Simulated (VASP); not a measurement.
**MnSi with PBEsol + D3(BJ) + U: from relaxation to properties**

Aim: relax MnSi with PBEsol + D3(BJ) + U, compute its properties on that cell and hold them against experiment. The steps: relaxing cell and atoms (PBEsol + D3(BJ) + U), second relaxation, single point with fields (PBEsol + D3(BJ) + U), band structure (PBEsol + D3(BJ) + U), total and projected DOS (PBEsol + D3(BJ) + U), vibrations at Γ (PBEsol + D3(BJ) + U), volume scan with PBEsol + D3(BJ) + U, fit for PBEsol + D3(BJ) + U and optical spectrum (PBEsol + D3(BJ) + U). The start is a cell from a database of measured crystal structures.

Calculated with VASP 6.6.1; PBEsol with D3(BJ), DFT+U (Mn d 5 eV), spin-polarised from a ferromagnetic start; plane waves and PAW (Mn_pv, Si).

Experimental background.

For MnSi, B20 cubic (bulk, quoted from literature, 300 K), “Strain in epitaxial MnSi films on Si(111) in the thick film limit studied by polarization-dependent extended x-ray absorption fine structure” (2016, arxiv:1611.07736) quotes earlier work: lattice constant a 4.556 Å [literature room-temperature value quoted as background].

“A Raman study of the temperature and magnetic field dependence of electronic and lattice properties in MnSi” (2014, arxiv:1401.2003) reports for MnSi, cubic B20, by Raman scattering, 532.3 nm (cleaved single crystal, RRR about 100, 17 K): Raman mode (E (lower)) 196.9 ± 0.2 cm⁻¹ [measured in the helimagnetic phase below TC]; Raman mode (E (upper)) 323.4 ± 0.2 cm⁻¹ [measured in the helimagnetic phase below TC].

For MnSi, B20 cubic (bulk, literature value), “On Curie temperature of B20-MnSi films” (2022, pmc:9525690) quotes earlier work: moment of Mn (saturation moment per Mn) 0.4 μB [Literature value used as input for phase content; rounded, temperature and field not …].

The database entry behind the starting cell differs from later determinations by our own check (0.1 to 0.3 % short, probably kX units), so it need not match the best structure at ambient conditions.

### 1. Set-up

Before any relaxation, the start is as follows. Symmetry: P2_13, No. 198, cubic system. Conventional cell: a = 4.548 Å, b = 4.548 Å, c = 4.548 Å, α = 90.00°, β = 90.00°, γ = 90.00°. Nearest to Mn lie 7 Si at 2.30 to 2.53 Å. Si has 7 Mn at 2.30 to 2.53 Å nearest. Farther neighbours are not listed.

### 2. Relaxing cell and atoms (PBEsol + D3(BJ) + U)

Properties are meant for the cell that this level of theory prefers, so cell and atoms are relaxed first (ISIF = 3) until forces and stress are small; EDIFFG sets the threshold. PBEsol restores the gradient expansion of exchange and is tuned for the cells of solids. A dispersion term adds the long-range attraction that semilocal functionals lack. D3 with Becke-Johnson damping keeps a finite attraction at short range. A Hubbard U penalises fractional filling of the localised shell, which semilocal functionals favour.

File INCAR:

```
SYSTEM = MnSi
PREC = Accurate
ENCUT = 400
EDIFF = 1E-06
NELM = 100
ISMEAR = 0
SIGMA = 0.05
LREAL = .FALSE.
ALGO = Normal
GGA = PS
IVDW = 12
NBANDS = 56
ISPIN = 2
MAGMOM = 4 4 4 4 0 0 0 0
LDAU = .TRUE.
LDAUTYPE = 2
LDAUL = 2 -1
LDAUU = 5 0
LDAUJ = 0 0
LDAUPRINT = 1
LASPH = .TRUE.
LMAXMIX = 4
LORBIT = 11
LWAVE = .FALSE.
LCHARG = .FALSE.
KPAR = 4
IBRION = 2
NSW = 60
ISIF = 3
EDIFFG = -0.01
```

File POSCAR:

```
MnSi
1.0
    4.5480000000      0.0000000000      0.0000000000
    0.0000000000      4.5480000000      0.0000000000
    0.0000000000      0.0000000000      4.5480000000
Mn Si
4 4
Direct
    0.1380000000      0.1380000000      0.1380000000
    0.3620000000      0.8620000000      0.6380000000
    0.6380000000      0.3620000000      0.8620000000
    0.8620000000      0.6380000000      0.3620000000
    0.8460000000      0.8460000000      0.8460000000
    0.6540000000      0.1540000000      0.3460000000
    0.3460000000      0.6540000000      0.1540000000
    0.1540000000      0.3460000000      0.6540000000
```

File KPOINTS:

```
Automatic mesh
0
Gamma
5 5 5
0 0 0
```

The projector-augmented-wave data sets are Mn_pv and Si (PBE family, release 64).

Launch:

```
mpirun -np 4 vasp_std
```

What it wrote:

```text
[banner, memory and clock lines left out]
running    4 mpi-ranks, on    1 nodes
 distrk:  each k-point on    1 cores,    4 groups
 distr:  one band on    1 cores,    1 groups

 POSCAR found type information on POSCAR MnSi
 POSCAR found :  2 types and       8 ions
|                                                                             |
|               ----> ADVICE to this user running VASP <----                  |
|                                                                             |
|     You enforced a specific xc type in the INCAR file but a different       |
|     [... a line on the potential file left out ...]
|     I HOPE YOU KNOW WHAT YOU ARE DOING!                                     |
|                                                                             |

 LDA part: xc-table for (Slater+PW92), standard interpolation
 POSCAR, INCAR and KPOINTS ok, starting setup
 FFT: planning ... GRIDC
 FFT: planning ... GRID_SOFT
 FFT: planning ... GRID
 WAVECAR not read
 entering main loop
       N       E                     dE             d eps       ncg     rms          rms(c)
DAV:   1     0.725326111649E+03    0.72533E+03   -0.29848E+04  2472   0.121E+03
DAV:   2     0.518127620298E+00   -0.72481E+03   -0.67990E+03  2464   0.394E+02
DAV:   3    -0.498248607489E+02   -0.50343E+02   -0.48705E+02  2720   0.117E+02
DAV:   4    -0.508334689177E+02   -0.10086E+01   -0.10044E+01  2776   0.164E+01
DAV:   5    -0.508487155774E+02   -0.15247E-01   -0.15245E-01  2680   0.216E+00    0.370E+01
DAV:   6    -0.499696342033E+02    0.87908E+00   -0.41498E+01  2672   0.588E+01    0.282E+01
DAV:   7    -0.472272478854E+02    0.27424E+01   -0.12169E+01  2680   0.316E+01    0.110E+01
DAV:   8    -0.473785193595E+02   -0.15127E+00   -0.70499E-01  2856   0.352E+00    0.613E+00
DAV:   9    -0.473487978538E+02    0.29722E-01   -0.21137E-01  2904   0.312E+00    0.274E+00
DAV:  10    -0.473692503557E+02   -0.20453E-01   -0.54586E-02  2720   0.151E+00    0.142E+00
DAV:  11    -0.473734041572E+02   -0.41538E-02   -0.99554E-03  3032   0.702E-01    0.389E-01
DAV:  12    -0.473737163656E+02   -0.31221E-03   -0.27739E-03  2744   0.227E-01    0.203E-01
DAV:  13    -0.473737870295E+02   -0.70664E-04   -0.16935E-04  2736   0.661E-02    0.713E-02
DAV:  14    -0.473737865941E+02    0.43532E-06   -0.54889E-05  2744   0.403E-02    0.378E-02
DAV:  15    -0.473737912947E+02   -0.47005E-05   -0.97504E-06  2792   0.181E-02    0.131E-02
DAV:  16    -0.473737910368E+02    0.25785E-06   -0.12355E-06  1680   0.636E-03
   1 F= -.50495247E+02 E0= -.50494015E+02  d E =-.504952E+02  mag=    11.0420
 curvature:   0.00 expect dE= 0.000E+00 dE for cont linesearch  0.000E+00
 trial: gam= 0.00000 g(F)=  0.103E+00 g(S)=  0.146E+01 ort = 0.000E+00 (trialstep = 0.100E+01)
 search vector abs. value=  0.156E+01
 bond charge predicted
       N       E                     dE             d eps       ncg     rms          rms(c)
DAV:   1    -0.834035723597E+02   -0.36030E+02   -0.42481E+02  2504   0.208E+02    0.647E+01
DAV:   2    -0.821197633266E+02    0.12838E+01   -0.37531E+02  2696   0.149E+02    0.675E+01
DAV:   3    -0.444942786270E+02    0.37625E+02   -0.69472E+01  2560   0.630E+01    0.226E+01
DAV:   4    -0.469585188183E+02   -0.24642E+01   -0.70300E+00  2648   0.132E+01    0.149E+01
DAV:   5    -0.488068523873E+02   -0.18483E+01   -0.20846E+00  3200   0.105E+01    0.433E+00
DAV:   6    -0.487720527726E+02    0.34800E-01   -0.87406E-01  2864   0.397E+00    0.275E+00
DAV:   7    -0.487756556845E+02   -0.36029E-02   -0.12715E-01  2848   0.183E+00    0.239E+00
DAV:   8    -0.488322915808E+02   -0.56636E-01   -0.29238E-02  2976   0.142E+00    0.664E-01
DAV:   9    -0.488349560877E+02   -0.26645E-02   -0.11631E-02  3056   0.532E-01    0.470E-01
DAV:  10    -0.488375303203E+02   -0.25742E-02   -0.36185E-03  2784   0.370E-01    0.270E-01
DAV:  11    -0.488378921291E+02   -0.36181E-03   -0.42304E-04  2856   0.109E-01    0.212E-01
DAV:  12    -0.488380740968E+02   -0.18197E-03   -0.23009E-04  2848   0.146E-01    0.774E-02
DAV:  13    -0.488381676056E+02   -0.93509E-04   -0.99339E-05  2816   0.754E-02    0.300E-02
DAV:  14    -0.488381741512E+02   -0.65456E-05   -0.98827E-06  2568   0.163E-02    0.911E-03
DAV:  15    -0.488381765286E+02   -0.23774E-05   -0.20817E-06  1888   0.939E-03    0.880E-03
DAV:  16    -0.488381773379E+02   -0.80934E-06   -0.93604E-07  1632   0.686E-03
   2 F= -.51498623E+02 E0= -.51495575E+02  d E =-.100338E+01  mag=    13.6382
[... from here on, the cycles between the ionic steps are left out ...]
   3 F= -.51557742E+02 E0= -.51555040E+02  d E =-.106250E+01  mag=    14.1956
   4 F= -.51561053E+02 E0= -.51558109E+02  d E =-.106581E+01  mag=    15.5161
   5 F= -.51578167E+02 E0= -.51574387E+02  d E =-.108292E+01  mag=    15.0096
   6 F= -.51585500E+02 E0= -.51583443E+02  d E =-.109025E+01  mag=    15.2976
   7 F= -.51586704E+02 E0= -.51584591E+02  d E =-.109146E+01  mag=    15.2325
   8 F= -.51591549E+02 E0= -.51589595E+02  d E =-.484558E-02  mag=    15.2389
   9 F= -.51594182E+02 E0= -.51592388E+02  d E =-.747822E-02  mag=    15.2458
  10 F= -.51594616E+02 E0= -.51592952E+02  d E =-.434420E-03  mag=    15.2784
  11 F= -.51594638E+02 E0= -.51592962E+02  d E =-.456593E-03  mag=    15.2728
  12 F= -.51594638E+02 E0= -.51592965E+02  d E =-.456549E-03  mag=    15.2736
 curvature:  -0.66 expect dE=-0.551E-04 dE for cont linesearch -0.956E-07
 trial: gam= 0.09453 g(F)=  0.704E-04 g(S)=  0.125E-04 ort =-0.117E-04 (trialstep = 0.139E+01)
 search vector abs. value=  0.892E-04
 bond charge predicted
       N       E                     dE             d eps       ncg     rms          rms(c)
DAV:   1    -0.491455677737E+02    0.69860E-03   -0.66728E-03  3264   0.142E+00    0.871E-02
DAV:   2    -0.491457407071E+02   -0.17293E-03   -0.19144E-03  2760   0.261E-01    0.392E-02
DAV:   3    -0.491457458508E+02   -0.51437E-05   -0.63024E-05  2712   0.565E-02    0.183E-02
DAV:   4    -0.491457439713E+02    0.18796E-05   -0.41691E-06  2472   0.130E-02    0.110E-02
DAV:   5    -0.491457429716E+02    0.99973E-06   -0.17004E-06  1784   0.104E-02
  13 F= -.51594720E+02 E0= -.51593026E+02  d E =-.818252E-04  mag=    15.2720
 trial-energy change:   -0.000082  1 .order   -0.000081   -0.000114   -0.000048
 step:   2.3968(harm=  2.3968)  dis= 0.00133  next Energy=   -51.594736 (dE=-0.981E-04)
 reached required accuracy - stopping structural energy minimisation
```

It took 5.3 min on 4 MPI ranks of Intel Xeon Platinum 8488C (Sapphire Rapids), shared host; peak memory 0.93 GiB; 21 min of CPU time.

The logs omit lines about the potential files and the build; timing stands in the text.

(Part 1 of 11 ends here.)

[Lines on the potential files, build, host, timing and source positions are cut from VASP's logs without a mark.]

[Logs are printed without paths, hosts, clocks, repeated set-up lines and the standing remarks that a program may print on its own settings, such as how far it seeks lower states.]

[Hosts, paths, dates, database ids (printed as entryN), source tags and the programs' standing remarks are cut or masked in the printed files.]

[A measured line is paired with the nearest computed mode of its activity, which favours agreement.]

[In band tables of VASP the shares of atoms and orbitals are scaled to a sum of 1 inside the atoms' spheres.]
